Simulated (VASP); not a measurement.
**Mn3O4 (Hausmannite): structure and properties in VASP**

Aim: relax Mn3O4 (Hausmannite) with PBEsol + U, compute its properties on that cell and hold them against experiment. The steps: full relaxation (PBEsol + U), second relaxation, single point with fields (PBEsol + U), bands along the symmetry lines (PBEsol + U), total and projected DOS (PBEsol + U) and vibrations at Γ (PBEsol + U). The start is a cell from a database of measured crystal structures.

Main program and level: VASP 6.6.1; PBEsol, DFT+U (Mn d 4 eV), spin-polarised from a ferromagnetic start; plane waves and PAW (Mn_pv, O).

Experimental background.

For Mn3O4, tetragonal spinel (polycrystalline, from oxalate, annealed at 1000 C and quenched, 298 K), “Structural change and phase coexistence upon magnetic ordering in the magnetodielectric spinel Mn3O4” (2014, arxiv:1407.2299) gives, by synchrotron powder XRD, Rietveld: lattice constant a (a of tetragonal cell) 5.76289 ± 2e-05 Å; lattice constant c (c of tetragonal cell) 9.46885 ± 1e-05 Å.

Report form: the programs' logs are mostly left out.

### Step 1. The structure

Before any relaxation, the start is as follows. Symmetry: I4_1/amd, No. 141, tetragonal system. The conventional cell has a = 5.765 Å, b = 5.765 Å, c = 9.442 Å, α = 90.00°, β = 90.00°, γ = 90.00°. Mn has 4 O at 2.04 Å nearest. Mn has 6 O at 1.93 to 2.28 Å nearest. Nearest to O lie 4 Mn at 1.93 to 2.28 Å. Farther neighbours and most contacts between anions are not listed.

### Step 2. Full relaxation (PBEsol + U)

Properties are meant for the cell that this level of theory prefers, so cell and atoms are relaxed first (ISIF = 3) until forces and stress are small; EDIFFG sets the threshold. PBEsol restores the gradient expansion of exchange and is tuned for the cells of solids. A Hubbard U penalises fractional filling of the localised shell, which semilocal functionals favour.

File INCAR:

```
SYSTEM = Mn3O4
PREC = Accurate
ENCUT = 520
EDIFF = 1E-06
NELM = 100
ISMEAR = 0
SIGMA = 0.05
LREAL = .FALSE.
ALGO = Normal
GGA = PS
NBANDS = 99
ISPIN = 2
MAGMOM = 4 4 4 4 4 4 0 0 0 0 0 0 0 0
LDAU = .TRUE.
LDAUTYPE = 2
LDAUL = 2 -1
LDAUU = 4 0
LDAUJ = 0 0
LDAUPRINT = 1
LASPH = .TRUE.
LMAXMIX = 4
LORBIT = 11
LWAVE = .FALSE.
LCHARG = .FALSE.
KPAR = 8
IBRION = 2
NSW = 60
ISIF = 3
EDIFFG = -0.01
```

File POSCAR:

```
Mn3O4
1.0
   -2.8825000000      2.8825000000      4.7210000000
    2.8825000000     -2.8825000000      4.7210000000
    2.8825000000      2.8825000000     -4.7210000000
Mn O
6 8
Direct
    0.0000000000      0.0000000000      0.0000000000
    0.7500000000      0.2500000000      0.5000000000
    0.8750000000      0.6250000000      0.2500000000
    0.3750000000      0.6250000000      0.2500000000
    0.3750000000      0.6250000000      0.7500000000
    0.3750000000      0.1250000000      0.7500000000
    0.6061000000      0.3839000000      0.2222000000
    0.1339000000      0.4117000000      0.2778000000
    0.1617000000      0.3839000000      0.7778000000
    0.1339000000      0.8561000000      0.7222000000
    0.1439000000      0.8661000000      0.2778000000
    0.6161000000      0.3939000000      0.7778000000
    0.5883000000      0.8661000000      0.7222000000
    0.6161000000      0.8383000000      0.2222000000
```

File KPOINTS:

```
Automatic mesh
0
Gamma
7 7 7
0 0 0
```

Potentials, in the order of the species: Mn_pv and O (PBE family, release 64).

Started as:

```bash
$ mpirun -np 8 vasp_std
```

Wall time 35 min (8 MPI ranks of Intel Xeon Platinum 8375C at 2.90GHz (Ice Lake), shared host); peak memory 7.7 GiB; 3.9 h of CPU time.

The magnetic state follows from one typed start and may not be the lowest. The gap is read on the k-mesh alone, so it is an upper bound where the band edges lie off the mesh. The PAW data sets were made with PBE, which is usual practice but a small mismatch for other functionals. The run keeps the 16 symmetry operations of its start, so it cannot find a distortion of lower symmetry.

The steps of the relaxation:

```
step  energy less that of the first step (eV)  largest force (eV/Å)  pressure (GPa)  volume (Å³)
   1                                   0.0000                0.3323            4.09       156.90
   2                                   0.0027                0.3080           -4.10       163.48
   3                                  -0.0578                0.0082           -0.18       160.08
   4                                  -0.0578                0.0055           -0.10       160.02
   5                                  -0.0587                0.0065           -0.01       159.85
   6                                  -0.0590                0.0111            0.05       159.74
   7                                  -0.0591                0.0219            0.18       159.51
   8                                  -0.0592                0.0172            0.13       159.61
   9                                  -0.0593                0.0184           -0.07       159.80
  10                                  -0.0593                0.0180           -0.09       159.80
  11                                  -0.0595                0.0154           -0.02       159.78
  12                                  -0.0595                0.0177            0.01       159.77
  13                                  -0.0596                0.0077           -0.01       159.78
```

```
conventional cell, symmetrised  before  after  change
                         a (Å)   5.765  5.826  +1.1 %
                         b (Å)   5.765  5.826  +1.1 %
                         c (Å)   9.442  9.414  -0.3 %
              volume (Å³/atom)   11.21  11.41  +1.8 %
```

The relaxed structure:

```cif
data_structure
_symmetry_space_group_name_H-M 'P 1'
_symmetry_Int_Tables_number 1
_cell_length_a 6.2552
_cell_length_b 6.2552
_cell_length_c 6.2552
_cell_angle_alpha 124.487
_cell_angle_beta 124.487
_cell_angle_gamma 82.390
_cell_volume 159.78
loop_
_atom_site_label
_atom_site_type_symbol
_atom_site_fract_x
_atom_site_fract_y
_atom_site_fract_z
_atom_site_occupancy
Mn1 Mn 0.00000 0.00000 0.00000 1
Mn2 Mn 0.75000 0.25000 0.50000 1
Mn3 Mn 0.87500 0.62500 0.25000 1
Mn4 Mn 0.37500 0.62500 0.25000 1
Mn5 Mn 0.37500 0.62500 0.75000 1
Mn6 Mn 0.37500 0.12500 0.75000 1
O7 O 0.60673 0.38369 0.22304 1
O8 O 0.13369 0.41065 0.27696 1
O9 O 0.16065 0.38369 0.77696 1
O10 O 0.13369 0.85673 0.72304 1
O11 O 0.14327 0.86631 0.27696 1
O12 O 0.61631 0.39327 0.77696 1
O13 O 0.58935 0.86631 0.72304 1
O14 O 0.61631 0.83935 0.22304 1
```

This step gave:

```
electrons                                         : 126
bands                                             : 99
irreducible k-points                              : 40
symmetry operations                               : 16
free energy (TOTEN)                               : -111.7496 eV
Fermi energy                                      : 5.461 eV
pressure                                          : -0.007587 GPa
moment of the cell, from the last line of the log : 26 μB
metallic                                          : no
valence top at k                                  : 0, 0, 0
conduction bottom at k                            : 0.2857, 0.2857, 0.1429
least direct gap at k                             : 0.2857, 0.1429, 0.1429
SCF cycles over all ionic steps                   : 99
gap on the k-mesh                                 : 0.6606 eV
least direct gap on the k-mesh                    : 0.9287 eV
```

Spin moment in the PAW sphere by atom:

```
atom  spin moment in the PAW sphere (μB)
 Mn1                                4.56
 Mn2                                4.56
 Mn3                                3.94
 Mn4                                3.94
 Mn5                                3.94
 Mn6                                3.94
  O7                                0.01
  O8                                0.01
  O9                                0.01
 O10                                0.01
 O11                                0.01
 O12                                0.01
 O13                                0.01
 O14                                0.01
```

It ends with a largest force of 0.008 eV/Å and a pressure of -0.01 GPa. The volume lies +1.8 % from that of the database's start.

### Step 3. Second relaxation

A relaxation keeps the plane waves of the cell it began with, so it is repeated from the new cell, on a basis made for it.

INCAR is that of step 2.

File POSCAR:

```
Mn3O4
1.0
   -2.9131705325      2.9131705325      4.7069002559
    2.9131705325     -2.9131705325      4.7069002559
    2.9131705325      2.9131705325     -4.7069002559
Mn O
6 8
Direct
    0.0000000000      0.0000000000      0.0000000000
    0.7500000000      0.2500000000      0.5000000000
    0.8750000000      0.6250000000      0.2500000000
    0.3750000000      0.6250000000      0.2500000000
    0.3750000000      0.6250000000      0.7500000000
    0.3750000000      0.1250000000      0.7500000000
    0.6067320999      0.3836921715      0.2230399284
    0.1336921715      0.4106522430      0.2769600716
    0.1606522430      0.3836921715      0.7769600716
    0.1336921715      0.8567320999      0.7230399284
    0.1432679001      0.8663078285      0.2769600716
    0.6163078285      0.3932679001      0.7769600716
    0.5893477570      0.8663078285      0.7230399284
    0.6163078285      0.8393477570      0.2230399284
```

KPOINTS is that of step 2.

Started as:

```bash
$ mpirun -np 8 vasp_std
```

Run time: 4.8 min. Hardware: 8 MPI ranks; peak memory 7.5 GiB.

Little changed from the start: no atom moved by 0.005 Å and no cell edge by 0.1 %.

Numbers from this step:

```
free energy (TOTEN)             : -111.7541 eV
pressure                        : 0.01715 GPa
SCF cycles over all ionic steps : 16
least direct gap on the k-mesh  : 0.9286 eV
```

It ends with a largest force of 0.007 eV/Å and a pressure of 0.02 GPa. The volume moved by under 0.01 %: the run met its threshold at the first step.

### Step 4. Single point with fields (PBEsol + U)

The relaxed cell gets a fresh self-consistent run, on a basis set for its own volume, to fix the density and to check the remaining stress.

INCAR: that of step 3 with these lines changed.

```diff
@@ -23,7 +23,5 @@
 LWAVE = .FALSE.
-LCHARG = .FALSE.
-KPAR = 8
-IBRION = 2
-NSW = 60
-ISIF = 3
-EDIFFG = -0.01
+LCHARG = .TRUE.
+ISIF = 2
+LELF = .TRUE.
+LVHAR = .TRUE.
```

POSCAR is that of step 3.

KPOINTS is that of step 3.

Started as:

```bash
$ mpirun -np 8 vasp_std
```

Wall time 6 min (8 MPI ranks); peak memory 2.1 GiB; 47 min of CPU time.

With spin, VASP writes an ELF for each channel.

This step gave:

| Quantity | Value |
| --- | --- |
| SCF cycles | 16 |
| bands | 104 |
| Fermi energy | 5.339 eV |
| pressure | 0.01687 GPa |

Valence electrons inside each PAW sphere by angular momentum. Sphere charges, by row:

```
atom  s (e)  p (e)  d (e)  tot (e)
 Mn1  0.235  6.224  4.916    11.38
 Mn2  0.235  6.224  4.916    11.38
 Mn3  0.298  6.332  4.838    11.47
 Mn4  0.298  6.332  4.838    11.47
 Mn5  0.298  6.332  4.838    11.47
 Mn6  0.298  6.332  4.838    11.47
  O7  1.554  3.461      0    5.015
  O8  1.554  3.461      0    5.015
  O9  1.554  3.461      0    5.015
 O10  1.554  3.461      0    5.015
 O11  1.554  3.461      0    5.015
 O12  1.554  3.461      0    5.015
 O13  1.554  3.461      0    5.015
 O14  1.554  3.461      0    5.015
```

Spin density in the ac plane of the conventional cell at fractional y = 0.000, with atoms of Mn and O within 0.2 Å of it.

Ten even steps from '_' (-0.1 e/Å³) to '@' (6.1 e/Å³), each cell a mean:
```
##--________________________..++
..____________________________..
________________________________
________________________________
______________----..____________
____________::##@@==____________
____________..++##--____________
______________....______________
________________________________
________________________________
________________________________
________________________________
________________________________
______----..__________----..____
____::##%%==________::##%%==____
____..++##--________..++##--____
______....____________....______
________________________________
________________________________
________________________________
________________________________
________________________________
--..__________________________--
@@==________________________::##
```
Columns run along a (5.8 Å), rows up along c (9.4 Å), edges of the conventional cell, whose origin can differ from the input's. Atoms in or near the plane, at fractional coordinates: Mn at (0.00, 0.00), Mn at (0.50, 0.75), Mn at (0.25, 0.38), Mn at (0.75, 0.38), O at (0.28, 0.13), O at (0.72, 0.13), O at (0.78, 0.62), O at (0.22, 0.62).

Electrostatic potential energy in the ac plane of the conventional cell at fractional y = 0.000, with atoms of Mn and O within 0.2 Å of it. With pseudopotentials it is smooth inside the atoms' cores, unlike the true potential.

Ten even steps from '0' (-53 eV) to '9' (4 eV), each cell a mean:
```
0269999999999841
3589999999999864
8899999999999998
9999998767999999
9999985224799999
9999973001599999
9999984102699999
9985687435875799
9830069888830179
9830179999930179
9985699999985799
9999999999999999
9987679999876799
9852237998522379
9730015897300158
9831026998310269
9964358998643589
9998889999988899
9999899999989999
9996248999623899
9982007998300699
6785138999512787
2478899999988852
0159999999999730
```
Columns run along a (5.8 Å; values clipped at the 3rd and 97th percentile), rows up along c (9.4 Å), edges of the conventional cell, whose origin can differ from the input's. Atoms in or near the plane, at fractional coordinates: Mn at (0.00, 0.00), Mn at (0.50, 0.75), Mn at (0.25, 0.38), Mn at (0.75, 0.38), O at (0.28, 0.13), O at (0.72, 0.13), O at (0.78, 0.62), O at (0.22, 0.62).

Valence density in the ac plane of the conventional cell at fractional y = 0.000, with atoms of Mn and O within 0.2 Å of it. It is the smooth field of the valence electrons, not physical close to the nuclei.

Ten even steps from '0' (0 e/Å³) to '9' (15 e/Å³), each cell a mean:
```
7300000000000016
1000000000000001
0000000000000000
0000000000000000
0000000341000000
0000002894000000
0000001673000000
0001100110001100
0014310000024300
0014310000024300
0001100000001100
0000000000000000
0000000000000000
0003410000034100
0027940000279400
0016730000167300
0001100000011000
0000000000000000
0000000000000000
0001210000122000
0002531000244100
0001320000122000
4100000000000003
9400000000000028
```
Columns run along a (5.8 Å), rows up along c (9.4 Å), edges of the conventional cell, whose origin can differ from the input's. Atoms in or near the plane, at fractional coordinates: Mn at (0.00, 0.00), Mn at (0.50, 0.75), Mn at (0.25, 0.38), Mn at (0.75, 0.38), O at (0.28, 0.13), O at (0.72, 0.13), O at (0.78, 0.62), O at (0.22, 0.62).

In this run the pressure is 0.02 GPa, small enough to go on.

### Step 5. Bands along the symmetry lines (PBEsol + U)

The mesh alone shows little of the dispersion and can miss band extrema, so KPOINTS_OPT adds a path through the symmetry points after the self-consistent cycle.

File INCAR:

```
SYSTEM = Mn3O4
PREC = Accurate
ENCUT = 520
EDIFF = 1E-06
NELM = 100
ISMEAR = 0
SIGMA = 0.05
LREAL = .FALSE.
ALGO = Normal
GGA = PS
NBANDS = 118
ISPIN = 2
MAGMOM = 4.558 4.558 3.944 3.944 3.944 3.944 0.006 0.006 0.006 0.006 0.006 0.006 0.006 0.006
LDAU = .TRUE.
LDAUTYPE = 2
LDAUL = 2 -1
LDAUU = 4 0
LDAUJ = 0 0
LDAUPRINT = 1
LASPH = .TRUE.
LMAXMIX = 4
LORBIT = 11
LWAVE = .FALSE.
LCHARG = .FALSE.
KPAR = 8
```

POSCAR is that of step 4.

KPOINTS is that of step 4.

File KPOINTS_OPT:

```
Line mode
12
Line-mode
Reciprocal
  0.00000000   0.00000000   0.00000000 GAMMA
  0.50000000  -0.50000000   0.00000000 X

  0.50000000  -0.50000000   0.00000000 X
  0.50000000  -0.50000000   0.19152780 Y

  0.50000000  -0.50000000   0.19152780 Y
  0.34576390  -0.34576390   0.34576390 S

  0.34576390  -0.34576390   0.34576390 S
  0.00000000   0.00000000   0.00000000 GAMMA

  0.00000000   0.00000000   0.00000000 GAMMA
  0.50000000   0.50000000  -0.50000000 Z

  0.50000000   0.50000000  -0.50000000 Z
  0.65423610   0.34576390  -0.34576390 S1

  0.65423610   0.34576390  -0.34576390 S1
  0.50000000   0.00000000   0.00000000 N

  0.50000000   0.00000000   0.00000000 N
  0.75000000  -0.25000000  -0.25000000 P

  0.75000000  -0.25000000  -0.25000000 P
  0.80847220   0.19152780  -0.50000000 Y1

  0.80847220   0.19152780  -0.50000000 Y1
  0.50000000   0.50000000  -0.50000000 Z

  0.50000000  -0.50000000   0.00000000 X
  0.75000000  -0.25000000  -0.25000000 P
```

Started as:

```bash
$ mpirun -np 8 vasp_std
```

The job ended after 14 min (8 MPI ranks; peak memory 13 GiB).

Numbers from this step:

- bands: 118
- Fermi energy: 5.272 eV
- pressure: 0.01931 GPa
- least gap on mesh and path: 0.6534 eV
- least direct gap on mesh and path: 0.8960 eV
- conduction bottom at k: 0.7045, -0.2045, -0.2045
- least direct gap at k: 0.6591, -0.1591, -0.1591

Spin up. Electronic bands along the path, in eV, zero at the valence-band top; v1 is the highest filled band, c1 the lowest empty one:

```
          point     v4     v3     v2     v1    c1    c2    c3    c4
              Γ  -0.26  -0.26  -0.23   0.00  1.49  1.49  1.71  1.85
0.45 of the way  -0.50  -0.36  -0.25  -0.21  1.06  1.29  1.37  1.43
              X  -0.82  -0.82  -0.50  -0.50  0.76  0.76  0.91  0.91
0.45 of the way  -0.81  -0.81  -0.53  -0.53  0.80  0.80  0.99  0.99
              Y  -0.85  -0.85  -0.64  -0.64  0.96  0.96  1.24  1.24
0.45 of the way  -0.95  -0.92  -0.77  -0.63  1.09  1.16  1.34  1.54
              S  -0.99  -0.97  -0.84  -0.61  1.16  1.29  1.40  1.74
0.45 of the way  -0.54  -0.44  -0.35  -0.26  1.08  1.24  1.27  1.74
              Γ  -0.26  -0.26  -0.23   0.00  1.49  1.49  1.71  1.85
0.45 of the way  -0.71  -0.52  -0.52  -0.31  1.50  1.50  1.72  1.82
              Z  -1.24  -1.24  -0.83  -0.83  1.50  1.50  1.76  1.76
0.45 of the way  -1.21  -1.09  -0.86  -0.78  1.41  1.45  1.66  1.76
             S1  -0.99  -0.97  -0.84  -0.61  1.16  1.29  1.40  1.74
0.45 of the way  -0.89  -0.84  -0.73  -0.30  1.06  1.22  1.28  1.73
              N  -0.83  -0.69  -0.58  -0.08  1.02  1.20  1.20  1.73
0.45 of the way  -0.70  -0.69  -0.53  -0.14  0.80  1.03  1.04  1.33
              P  -0.67  -0.67  -0.34  -0.34  0.69  0.69  0.84  0.84
0.55 of the way  -0.73  -0.72  -0.59  -0.38  0.74  0.85  0.99  1.00
             Y1  -0.85  -0.85  -0.64  -0.64  0.96  0.96  1.24  1.24
0.55 of the way  -1.10  -1.10  -0.80  -0.80  1.36  1.36  1.64  1.64
              Z  -1.24  -1.24  -0.83  -0.83  1.50  1.50  1.76  1.76
      jump to X  -0.82  -0.82  -0.50  -0.50  0.76  0.76  0.91  0.91
0.45 of the way  -0.72  -0.72  -0.45  -0.45  0.73  0.73  0.88  0.88
              P  -0.67  -0.67  -0.34  -0.34  0.69  0.69  0.84  0.84
```

Of the projections kept (Mn, O), the largest for each band there; the rest of the weight can lie on other orbitals:

```
point       v4       v3       v2       v1       c1       c2       c3       c4
    Γ   O 0.55   O 0.55   O 0.53   O 0.56  Mn 0.58  Mn 0.58  Mn 0.55  Mn 0.54
    X  Mn 0.56  Mn 0.56  Mn 0.53  Mn 0.53  Mn 0.64  Mn 0.64  Mn 0.67  Mn 0.67
    Y  Mn 0.50  Mn 0.50  Mn 0.53  Mn 0.53  Mn 0.66  Mn 0.66  Mn 0.61  Mn 0.61
    S  Mn 0.54   O 0.51  Mn 0.54  Mn 0.51  Mn 0.65  Mn 0.61  Mn 0.60  Mn 0.55
    Γ   O 0.55   O 0.55   O 0.53   O 0.56  Mn 0.58  Mn 0.58  Mn 0.55  Mn 0.54
    Z  Mn 0.65  Mn 0.65   O 0.52   O 0.52  Mn 0.58  Mn 0.58  Mn 0.54  Mn 0.54
```

Spin down. The electronic bands at the labelled points (eV, zero at the valence-band top; v1 is the highest filled band, c1 the lowest empty one):

```
          point     v4     v3     v2     v1    c1    c2    c3    c4
              Γ  -2.62  -2.36  -2.36  -2.16  1.84  2.12  2.54  2.93
0.45 of the way  -2.86  -2.83  -2.39  -2.28  2.17  2.52  2.72  3.02
              X  -3.10  -3.10  -2.39  -2.39  2.63  2.63  2.97  2.97
0.45 of the way  -3.04  -3.04  -2.43  -2.43  2.67  2.67  2.99  2.99
              Y  -2.91  -2.91  -2.55  -2.55  2.76  2.76  2.97  2.97
0.45 of the way  -2.87  -2.73  -2.61  -2.58  2.68  2.87  2.87  3.05
              S  -2.88  -2.84  -2.56  -2.44  2.59  2.85  2.89  3.01
0.45 of the way  -2.76  -2.62  -2.40  -2.37  2.30  2.54  2.67  3.12
              Γ  -2.62  -2.36  -2.36  -2.16  1.84  2.12  2.54  2.93
0.45 of the way  -2.61  -2.61  -2.42  -2.42  2.18  2.26  2.84  2.89
              Z  -2.66  -2.66  -2.43  -2.43  2.58  2.58  3.01  3.01
0.45 of the way  -2.73  -2.63  -2.56  -2.44  2.58  2.66  2.98  3.04
             S1  -2.88  -2.84  -2.56  -2.44  2.59  2.85  2.89  3.01
0.45 of the way  -2.84  -2.55  -2.53  -2.43  2.60  2.66  2.83  3.05
              N  -2.75  -2.55  -2.42  -2.34  2.53  2.59  2.71  3.15
0.45 of the way  -2.78  -2.78  -2.59  -2.39  2.66  2.67  2.83  3.06
              P  -2.76  -2.76  -2.61  -2.61  2.78  2.78  2.95  2.95
0.55 of the way  -3.09  -2.86  -2.59  -2.40  2.65  2.80  2.98  3.03
             Y1  -2.91  -2.91  -2.55  -2.55  2.76  2.76  2.97  2.97
0.55 of the way  -2.68  -2.68  -2.56  -2.56  2.66  2.66  3.01  3.01
              Z  -2.66  -2.66  -2.43  -2.43  2.58  2.58  3.01  3.01
      jump to X  -3.10  -3.10  -2.39  -2.39  2.63  2.63  2.97  2.97
0.45 of the way  -2.98  -2.98  -2.45  -2.45  2.69  2.69  2.98  2.98
              P  -2.76  -2.76  -2.61  -2.61  2.78  2.78  2.95  2.95
```

Of the projections kept (Mn, O), the largest for each band there; the rest of the weight can lie on other orbitals:

```
point      v4      v3      v2      v1       c1       c2       c3       c4
    Γ  O 0.94  O 0.93  O 0.93  O 0.94  Mn 1.00  Mn 0.98  Mn 0.81  Mn 0.96
    X  O 0.86  O 0.86  O 0.93  O 0.93  Mn 0.95  Mn 0.95  Mn 0.94  Mn 0.94
    Y  O 0.86  O 0.86  O 0.90  O 0.90  Mn 0.94  Mn 0.94  Mn 0.94  Mn 0.94
    S  O 0.88  O 0.87  O 0.90  O 0.92  Mn 0.95  Mn 0.95  Mn 0.95  Mn 0.94
    Γ  O 0.94  O 0.93  O 0.93  O 0.94  Mn 1.00  Mn 0.98  Mn 0.81  Mn 0.96
    Z  O 0.89  O 0.89  O 0.93  O 0.93  Mn 0.96  Mn 0.96  Mn 0.95  Mn 0.95
```

The path finds the gap of the mesh within 0.02 eV, so the mesh comes close to both band edges.

(Part 1 of 2 ends here.)

[Lines on the potential files, build, host, timing and source positions are cut from VASP's logs without a mark.]

[Logs are printed without paths, hosts, clocks, repeated set-up lines and the standing remarks that a program may print on its own settings, such as how far it seeks lower states.]

[Hosts, paths, dates, database ids (printed as entryN), source tags and the programs' standing remarks are cut or masked in the printed files.]

[A measured line is paired with the nearest computed mode of its activity, which favours agreement.]

[In band tables of VASP the shares of atoms and orbitals are scaled to a sum of 1 inside the atoms' spheres.]
